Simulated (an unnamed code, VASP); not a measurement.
# Al8Ga4P11O48 (V_P1) in two plane-wave programs, part 2 of 3

Wanted: the spread between two codes on one cell, functional and k mesh. Of the first pair: The structure shown is the start of the unnamed-code relaxation below; VASP solves that cell, so the two are compared at the walk's first step.

VASP 6.6.1 and the unnamed code.

So far: Set-up; the unnamed code: relaxation, PBEsol.

**3. VASP: single point, PBEsol, start cell, pair 1**

Level of this step: PBEsol, spin-polarised from a ferromagnetic start; plane waves and PAW (Al, Ga_d, P, O) (VASP).

The same cell, functional and mesh now go to VASP, with its own data sets.

Lines of VASP's logs that name or quote its potential files are left out.

INCAR

```
SYSTEM = Al8Ga4P11O48
PREC = Accurate
ENCUT = 520
EDIFF = 1E-06
NELM = 200
ISMEAR = 0
SIGMA = 0.01
LREAL = Auto
ALGO = Normal
GGA = PS
NELECT = 422
NBANDS = 264
ISPIN = 2
MAGMOM = 0 0 0 0 -0 -0 -0 0 -0 -0 0 0 0 -0 -0 0 -0 0 -0 -0 -0 0 -0 -0 0 0 0 0 0.01 0 -0 0 0 0 0 0 0.77 0 0 0 -0 0.01 0 0 0 0 -0 -0 0 0 0 0 0 0 0 0 0 0 0.01 0.01 0 0 0.77 0 0 0 0 -0 0 0 0.01
LORBIT = 11
LWAVE = .FALSE.
LCHARG = .FALSE.
ISIF = 2
ISYM = 0
NUPDOWN = 2
LASPH = .TRUE.
GGA_COMPAT = .FALSE.
NCORE = 2
```

POSCAR

```
Al8Ga4P11O48
1.0
    8.5754128112     -4.9779479945     -0.0427180058
    8.5754128112      4.9779479945     -0.0427180058
   -0.0838676572      0.0000000000     11.0343038487
Al Ga P O
8 4 11 48
Direct
    0.2716393314      0.4973170607      0.1638592981
    0.9952171702      0.2299010201      0.8322804706
    0.2650626610      0.0059990879      0.1660616971
    0.0039425158      0.7321413648      0.8332072563
    0.7722371071      0.5001259879      0.1708618722
    0.4980689689      0.2277921396      0.8348587700
    0.7729039752      0.9989129655      0.1705626845
    0.5048122009      0.7304505565      0.8329441610
    0.2388731543      0.2626576535      0.4988539804
    0.2280968573      0.7684705219      0.5016197167
    0.7346320790      0.2706481236      0.5014653975
    0.7304115248      0.7681724657      0.4961191566
    0.2355714451      0.2631653453      0.0040762011
    0.2637216155      0.0065222632      0.6696361983
    0.4975479422      0.2271889506      0.3312842718
    0.2368666232      0.7664746068      0.0036633699
    0.2677890422      0.5049747262      0.6712756898
    0.7307575288      0.2691082704      0.9967565940
    0.7720019473      0.9989123120      0.6642610191
    0.9932057164      0.2366831484      0.3341899453
    0.7299849637      0.7654981913      0.0021153177
    0.7734220428      0.4980879088      0.6661295964
    0.0003657854      0.7292954566      0.3364965049
    0.2030921183      0.4565256619      0.5554198652
    0.4353089077      0.3588488883      0.2330569171
    0.3581354567      0.2076204251      0.8966059027
    0.0437752465      0.2945370065      0.4408639722
    0.1479129054      0.0545842887      0.7665294877
    0.2970306828      0.1478473243      0.1003075787
    0.2093698739      0.4161564858      0.0502906433
    0.4263188238      0.3674795189      0.7159193358
    0.3622422329      0.2040238263      0.3714926481
    0.0809011558      0.2946866355      0.9507521730
    0.1309329354      0.0751247991      0.2814927356
    0.2979758241      0.1364869936      0.6310300569
    0.2093339158      0.9457317255      0.5574580132
    0.4434429877      0.8565577897      0.2312610270
    0.3557424392      0.7010158334      0.8998037160
    0.0497349685      0.7968590855      0.4442773080
    0.1410141006      0.5599419404      0.7670586709
    0.2897948607      0.6491356979      0.0996586877
    0.2097526635      0.9174772126      0.0472234605
    0.4265358776      0.8650503021      0.7150393078
    0.3685279383      0.6949628472      0.3745485227
    0.0799081942      0.7870650396      0.9524216944
    0.1310378408      0.5818850578      0.2876932417
    0.2950561373      0.6338242405      0.6292138600
    0.7117053137      0.4524892670      0.5577373213
    0.9430874029      0.3568408203      0.2307938386
    0.8552986388      0.2050748913      0.8930827153
    0.5462400611      0.2941058481      0.4392047716
    0.6514405676      0.0571095293      0.7670129410
    0.7954144941      0.1497038511      0.1039252305
    0.7087532462      0.4205176115      0.0459268846
    0.9214803236      0.3633346774      0.7179170379
    0.8632248086      0.2038740071      0.3698786429
    0.5787337316      0.2952450327      0.9467736953
    0.6297962942      0.0806489341      0.2879907828
    0.8035590285      0.1350367772      0.6278641622
    0.7043307155      0.9571467355      0.5567822028
    0.9448582624      0.8538008628      0.2298443260
    0.8592906071      0.7057383802      0.8986137280
    0.5475221639      0.7925130721      0.4388977954
    0.6453826250      0.5648422095      0.7699577162
    0.7990156317      0.6452617152      0.1008787381
    0.7120548531      0.9204059651      0.0468764027
    0.9191132239      0.8645582145      0.7173790930
    0.8696594395      0.6985401348      0.3764230545
    0.5816702266      0.7865462119      0.9518302760
    0.6364288258      0.5789051232      0.2819479765
    0.8051638842      0.6313962995      0.6301309155
```

KPOINTS

```
Points of the shifted mesh
1
Reciprocal
 0.2500000000  0.2500000000  0.2500000000 1
```

PAW data sets: Al, Ga_d, P and O (PBE family, release 64).

Run with:

```
$ mpirun -np 8 vasp_std
```

Numbers of over 12 decimals in the logs are rounded to 6 here.

The program printed:

```text
[banner, memory and clock lines left out]
running    8 mpi-ranks, on    1 nodes
[...]
|                                                                             |
|               ----> ADVICE to this user running VASP <----                  |
|                                                                             |
|     You enforced a specific xc type in the INCAR file but a different       |
|     [... a line on the potential file left out ...]
|     I HOPE YOU KNOW WHAT YOU ARE DOING!                                     |
|                                                                             |

 LDA part: xc-table for (Slater+PW92), standard interpolation
 POSCAR, INCAR and KPOINTS ok, starting setup
[...]
entering main loop
       N       E                     dE             d eps       ncg     rms          rms(c)
DAV:   1     0.538665962850E+04    0.53867E+04   -0.18438E+05  1056   0.174E+03
DAV:   2     0.303397815655E+03   -0.50833E+04   -0.48112E+04  1256   0.466E+02
DAV:   3    -0.517501629234E+03   -0.82090E+03   -0.80078E+03  1248   0.207E+02
DAV:   4    -0.581027182341E+03   -0.63526E+02   -0.62956E+02  1560   0.582E+01
DAV:   5    -0.582825032333E+03   -0.17978E+01   -0.17911E+01  1432   0.947E+00BRMIX: very serious problems
 the old and the new charge density differ
 old charge density:   419.00000 new  422.00000
    0.804E+01
DAV:   6    -0.512656818901E+03    0.70168E+02   -0.31028E+02  1672   0.531E+01    0.445E+01
DAV:   7    -0.512817815660E+03   -0.16100E+00   -0.76408E+01  1584   0.190E+01    0.230E+01
DAV:   8    -0.511122596040E+03    0.16952E+01   -0.24251E+01  1624   0.106E+01    0.141E+01
DAV:   9    -0.511527299951E+03   -0.40470E+00   -0.22211E+01  1584   0.544E+00    0.155E+01
[...]
DAV:  33    -0.510351192382E+03   -0.70075E-06   -0.27023E-05  1280   0.138E-02    0.275E-02
DAV:  34    -0.510351192346E+03    0.36340E-07   -0.11906E-05   944   0.816E-03    0.724E-03
DAV:  35    -0.510351193044E+03   -0.69857E-06   -0.30679E-06   832   0.493E-03
   1 F= -.51035119E+03 E0= -.51035119E+03  d E =-.268515E-08  mag=     2.0000
```

OUTCAR, selected parts (step 3):

```text
  Total       33.3649444     31.9933665     30.0604526      2.4314499      0.2505035      1.5551880
  in kB       56.7462420     54.4134976     51.1260471      4.1353476      0.4260500      2.6450240
  external PRESSURE =      54.0952622 kB  Pullay stress =       0.0000000 kB

 POSITION                                       TOTAL-FORCE (eV/Angst)
 -----------------------------------------------------------------------------------
      6.58038      1.12341      1.77523         0.945725      1.702048      1.428853
     10.43609     -3.80970      9.13130         1.564713     -1.312734      0.362228
      2.31054     -1.28960      1.82080        -0.365082     -4.148303      1.988369
      6.24234      3.62494      9.16242        -0.989728      0.476363      0.656484
     10.89671     -1.35456      1.83099        -0.901859      2.768635      0.880127
      6.15454     -1.34542      9.18108         1.777009     -1.123994     -1.752419
     15.17976      1.12506      1.80635        -0.422850      0.350444     -0.510373
     10.52303      1.12322      9.13819        -1.084349      1.348526      0.061419
      4.25900      0.11840      5.48308        -0.212944      1.389291      0.505911
      8.50391      2.68995      5.49245         2.148980     -3.578169     -3.301223
[...]
9.85841      3.66575      6.10182         2.370478      1.777888      2.367426
     11.12865      2.05646      2.49627         0.337734      1.928729     -1.506580
      8.98667      1.71875      9.88357         1.020911     -0.268202     -0.674564
[...]
-----------------------------------------------------------------------------------
    total drift:                               -0.007304      0.003783     -0.019648

  FREE ENERGIE OF THE ION-ELECTRON SYSTEM (eV)
  ---------------------------------------------------
  free  energy   TOTEN  =      -510.3511930442 eV

  energy  without entropy=     -510.3511930415  energy(sigma->0) =     -510.35119304

 magnetization (x)
# of ion       s       p       d       tot
------------------------------------------
    1       -0.000  -0.000   0.000  -0.000
    2       -0.000  -0.000   0.000  -0.000
    3       -0.003  -0.000   0.000  -0.003
    4       -0.000  -0.000   0.000  -0.000
    5       -0.002   0.001   0.000  -0.001
    6       -0.000  -0.000   0.000  -0.000
    7       -0.000  -0.000   0.000  -0.000
    8       -0.000  -0.000   0.000  -0.000
    9       -0.003  -0.000  -0.000  -0.004
   10       -0.010  -0.004   0.006  -0.008
   11       -0.002  -0.000   0.000  -0.002
   12       -0.014  -0.002   0.007  -0.009
   13        0.000   0.000   0.000   0.000
[...]
--------------------------------------------------
tot         -0.031   1.633   0.013   1.616

[... 3 further parts left out ...]
[key lines of the parts left out:]
E-fermi :   4.9565
```

The cell is charged against a uniform background.

The run ends at a pressure of 5.41 GPa, with forces up to 6.4 eV/Å.

**4. Comparison**

Known differences besides the potentials themselves: VASP starts from the moments at which the unnamed code ended; fixed occupations in the unnamed code, narrow Gaussian smearing in VASP; the cutoff is 420 eV in the unnamed code and 520 eV in VASP (PREC = Accurate, projectors in real space); the unnamed code makes its cores anew for this functional, VASP keeps those of its PBE data sets. Total energies have different zeros and are not compared.

Forces on 10 of the 71 atoms, those with the largest forces and the largest differences (eV/Å; atoms numbered as in POSCAR):

```csv
atom,"unnamed code x, y, z","VASP x, y, z"
Al3,"-0.359, -4.177, 2.036","-0.365, -4.148, 1.988"
Ga10,"2.148, -3.646, -3.354","2.149, -3.578, -3.301"
P14,"-0.080, -5.087, -4.006","-0.093, -5.035, -3.911"
P15,"1.893, 3.518, 0.884","1.860, 3.436, 0.842"
P16,"-1.818, -0.359, -3.042","-1.775, -0.336, -2.917"
P20,"-0.885, -2.196, -3.697","-0.875, -2.188, -3.654"
P21,"2.969, -3.028, -0.205","2.909, -2.965, -0.211"
O28,"-0.903, 2.777, 3.068","-0.835, 2.744, 2.988"
O41,"-1.775, -2.006, 2.253","-1.764, -1.934, 2.152"
O70,"-0.281, -1.493, -0.376","-0.322, -1.425, -0.279"
```

The forces differ by 38 meV/Å r.m.s., which is 2.6 % of the r.m.s. force of 1.479 eV/Å (both taken over all components). Moments aren't recorded for both runs of this pair, so they may hold unlike magnetic states. The cell carries a charge of -3 e against a uniform background, so its pressure also hangs on how the neutralising background is counted, and in a defect's cell a gap may be the spacing between its levels.

**5. The unnamed code: relaxation, PBEsol**

This run makes the geometry at which the two programs are then compared.

The structure compared here is the end of the unnamed-code relaxation.

This is the run of step 2 again, met here at its other cell.

**6. VASP: single point, PBEsol, relaxed atoms in a fixed cell, pair 2**

The same cell, functional and mesh now go to VASP, with its own data sets.

INCAR is that of step 3.

POSCAR

```
Al8Ga4P11O48
1.0
    8.5754128200     -4.9779480000     -0.0427180000
    8.5754128200      4.9779480000     -0.0427180000
   -0.0838676600      0.0000000000     11.0343038500
Al Ga P O
8 4 11 48
Direct
    0.3002861774      0.5628920874      0.2470419692
    0.9928861172      0.2306479977      0.8178023214
    0.2970920440      0.9993414308      0.1774386985
    0.0081423953      0.7238218500      0.8466478635
    0.7739733424      0.4828916774      0.1735403088
    0.5015005090      0.2206076837      0.8334345642
    0.7716351497      0.0012382941      0.1683178804
    0.5014560089      0.7344802870      0.8343969592
    0.2335104618      0.2678338249      0.5005656687
    0.2344889042      0.7477963688      0.4919746316
    0.6911001970      0.3752198748      0.4126369248
    0.6956969612      0.7938671257      0.4865789748
    0.2272449410      0.2739044153      0.9928288046
    0.2636671508      0.9936004771      0.6593527864
    0.4983198505      0.2368202605      0.3311938292
    0.2460510407      0.7625401829      0.0101945154
    0.2703831912      0.4992507640      0.6747062371
    0.7363345340      0.2627543451      0.9950104237
    0.7744116182      0.9987287753      0.6749001990
    0.0129735985      0.2267275050      0.3244607851
    0.7409231859      0.7554637411      0.0082597026
    0.7563795292      0.5069532418      0.6589622489
    0.9833155579      0.7405293157      0.3412297270
    0.2067679674      0.4494203863      0.5644944908
    0.4288696104      0.3619483627      0.2330902924
    0.3571316501      0.1930629726      0.8942750380
    0.0520451409      0.3070832108      0.4300313098
    0.1343446545      0.0544731502      0.7542276595
    0.2850707967      0.1564347177      0.1002178026
    0.1956529776      0.4311161598      0.0297495005
    0.4233761622      0.3630402009      0.7195926418
    0.3765340789      0.1994091296      0.3807950319
    0.0814648910      0.2758135810      0.9352051968
    0.1538000601      0.0696991143      0.2917556830
    0.2931349637      0.1264140839      0.6217778366
    0.2175002430      0.9311063594      0.5487867985
    0.4857561036      0.8789347353      0.2395785376
    0.3623299477      0.7048903087      0.9045120766
    0.0323070476      0.7915798271      0.4581316229
    0.1514111697      0.5541485081      0.7773990412
    0.3053412179      0.6367827640      0.1058893851
    0.2318702245      0.9112885317      0.0662802873
    0.4158178296      0.8683659150      0.7174257236
    0.3460653205      0.6498582785      0.3639421655
    0.0876208599      0.7962631166      0.9574381650
    0.1151006976      0.5895451857      0.2869129898
    0.2974646411      0.6319614998      0.6346477725
    0.6819620190      0.4486495954      0.5663777635
    0.9634661406      0.3335410598      0.2130660405
    0.8539278136      0.2029129314      0.8917735667
    0.5632063238      0.2917783193      0.4357270587
    0.6448761963      0.0464872555      0.7739644704
    0.7988824278      0.1422244827      0.0979931581
    0.7129847751      0.4177640119      0.0444393536
    0.9149157028      0.3770744494      0.7058626680
    0.8821703344      0.1996671557      0.3700959993
    0.5805368986      0.2860593146      0.9481506669
    0.6245082005      0.0864577620      0.2739096114
    0.8109912327      0.1229169328      0.6461408736
    0.7112050726      0.9506604242      0.5616043756
    0.9383554657      0.8682387446      0.2441908545
    0.8704036680      0.6868712982      0.9135179684
    0.5019492195      0.8622783100      0.4215143089
    0.6474570822      0.5653715306      0.7697073479
    0.7819953161      0.6412602376      0.1122627775
    0.7218193946      0.9100930361      0.0552914775
    0.9175444280      0.8506232233      0.7281064699
    0.8466209025      0.7140578800      0.3672700054
    0.5857065963      0.7920605706      0.9484858432
    0.6612245231      0.5103386995      0.2969569968
    0.7779744529      0.6376256872      0.6056254318
```

KPOINTS is that of step 3.

Run with:

```
$ mpirun -np 8 vasp_std
```

The program printed:

```text
[banner, memory and clock lines left out]
running    8 mpi-ranks, on    1 nodes
[...]
[... a notice as in an earlier step ...]

 LDA part: xc-table for (Slater+PW92), standard interpolation
 POSCAR, INCAR and KPOINTS ok, starting setup
[...]
entering main loop
       N       E                     dE             d eps       ncg     rms          rms(c)
DAV:   1     0.533696392376E+04    0.53370E+04   -0.18480E+05  1056   0.174E+03
DAV:   2     0.280526030576E+03   -0.50564E+04   -0.47569E+04  1272   0.464E+02
DAV:   3    -0.519143594987E+03   -0.79967E+03   -0.77894E+03  1216   0.205E+02
DAV:   4    -0.585754855537E+03   -0.66611E+02   -0.66108E+02  1600   0.588E+01
DAV:   5    -0.587105753647E+03   -0.13509E+01   -0.13438E+01  1320   0.895E+00BRMIX: very serious problems
 the old and the new charge density differ
 old charge density:   419.00000 new  422.00000
    0.789E+01
DAV:   6    -0.518189811079E+03    0.68916E+02   -0.27835E+02  1648   0.516E+01    0.419E+01
DAV:   7    -0.519048025755E+03   -0.85821E+00   -0.30567E+01  1368   0.132E+01    0.192E+01
DAV:   8    -0.518523837338E+03    0.52419E+00   -0.79241E+00  1704   0.886E+00    0.126E+01
DAV:   9    -0.518521805763E+03    0.20316E-02   -0.16757E+00  1400   0.378E+00    0.397E+00
[...]
DAV:  18    -0.518571457406E+03   -0.67872E-06   -0.15658E-05  1296   0.176E-02    0.128E-02
DAV:  19    -0.518571457129E+03    0.27656E-06   -0.10439E-05  1392   0.985E-03    0.611E-03
DAV:  20    -0.518571456751E+03    0.37803E-06   -0.96916E-07   872   0.478E-03
   1 F= -.51857146E+03 E0= -.51857146E+03  d E =-.249020E-14  mag=     2.0000
```

Hardware: 8 MPI ranks of Intel Xeon Platinum 8488C (Sapphire Rapids), shared host.

OUTCAR, selected parts (step 6):

```text
  Total       24.2820949     25.4282363     19.2094945     -1.0870346      5.9418677     -3.0332542
  in kB       41.2983644     43.2476923     32.6710157     -1.8488005     10.1057763     -5.1588810
  external PRESSURE =      39.0723575 kB  Pullay stress =       0.0000000 kB

 POSITION                                       TOTAL-FORCE (eV/Angst)
 -----------------------------------------------------------------------------------
      7.38139      1.30724      2.68906        -0.023781     -0.035672     -0.081223
     10.42372     -3.79438      8.97161        -0.025221     -0.002573     -0.017835
     11.10257      3.49576      1.90253        -0.025466      0.025007     -0.006267
      6.20589      3.56262      9.31090        -0.016068     -0.017970      0.018620
     10.76358     -1.44899      1.86121         0.057126      0.015489     -0.063284
      6.12248     -1.39827      9.16552         0.018091      0.015980      0.002418
      6.61359     -3.83500      1.82426         0.007033      0.005031     -0.007165
     10.52869      1.15998      9.15419        -0.010108      0.003742     -0.003110
      4.25725      0.17086      5.50198         0.002588      0.006984     -0.003978
      8.38224      2.55522      5.38664         0.046506      0.013280      0.006237
      9.10953     -1.57244      4.50761        -0.013851      0.036181      0.060224
     12.73282      0.48869      5.30543         0.032903     -0.010822      0.006414
[...]
9.80375      3.55229      6.00641        -0.011269     -0.026130      0.017762
[...]
-----------------------------------------------------------------------------------
    total drift:                               -0.023230      0.007389      0.003780

  FREE ENERGIE OF THE ION-ELECTRON SYSTEM (eV)
  ---------------------------------------------------
  free  energy   TOTEN  =      -518.5714567514 eV

  energy  without entropy=     -518.5714567514  energy(sigma->0) =     -518.57145675

 magnetization (x)
# of ion       s       p       d       tot
------------------------------------------
    1        0.000   0.000   0.000   0.000
    2        0.000   0.000   0.000   0.000
    3       -0.001   0.002   0.000   0.000
    4        0.000   0.000   0.000   0.000
    5       -0.000  -0.000   0.000  -0.000
    6       -0.000  -0.000   0.000  -0.000
    7       -0.000  -0.000   0.000  -0.000
    8        0.000   0.000   0.000   0.000
    9       -0.000  -0.000   0.000  -0.000
   10       -0.000  -0.000  -0.000  -0.000
   11       -0.000   0.000   0.000   0.000
   12       -0.006  -0.001   0.014   0.006
   13        0.000   0.000   0.000   0.000
[...]
--------------------------------------------------
tot          0.037   1.567   0.014   1.618

[... 1 part as in an earlier step ...]

[... 2 further parts left out ...]
[key lines of the parts left out:]
E-fermi :   1.5883
```

The run ends at a pressure of 3.91 GPa, with forces up to 0.097 eV/Å.

**7. Differences**

What differs besides the data sets and the points named for the pairs above, as far as they apply: site moments are counted in spheres of each program's own size. Total energies have different zeros and are not compared.

Compared:

```
                             quantity  unnamed  VASP  difference
total moment, fixed by the input (μB)    2.00  2.00        0.00
                   moment on O37 (μB)    0.77  0.77       -0.01
                   moment on O63 (μB)    0.77  0.76       +0.01
```

Forces on 7 of the 71 atoms, those with the largest forces and the largest differences (eV/Å; atoms numbered as in POSCAR):

```
atom         unnamed x, y, z            VASP x, y, z
 Al1  -0.002, -0.003, -0.001  -0.024, -0.036, -0.081
 Al5    -0.003, 0.001, 0.000    0.057, 0.015, -0.063
Ga11   -0.001, -0.004, 0.006    -0.014, 0.036, 0.060
 P13   -0.002, -0.001, 0.003   -0.063, -0.032, 0.011
 P15   -0.004, 0.001, -0.002  -0.076, -0.051, -0.034
 O30    0.005, 0.001, -0.002     0.055, 0.042, 0.011
 O59    0.002, 0.000, -0.006    0.064, 0.022, -0.016
```

The forces differ by 24 meV/Å r.m.s., where the r.m.s. force is 0.003 eV/Å in the unnamed code and 0.025 eV/Å in VASP: the atoms lie near their places of rest in the unnamed code, so a percentage would say little (all taken over all components). The cell carries a charge of -3 e against a uniform background, so its pressure also hangs on how the neutralising background is counted, and in a defect's cell a gap may be the spacing between its levels.

[end of part 2 of 3]

[Lines on the potential files, build, host, timing and source positions are cut from VASP's logs without a mark.]

[Logs are printed without paths, hosts, clocks, repeated set-up lines and the standing remarks that a program may print on its own settings, such as how far it seeks lower states.]

[Hosts, paths, dates, database ids (printed as entryN), source tags and the programs' standing remarks are cut or masked in the printed files.]

[VASP runs that did not converge can be left out without a line of their own.]
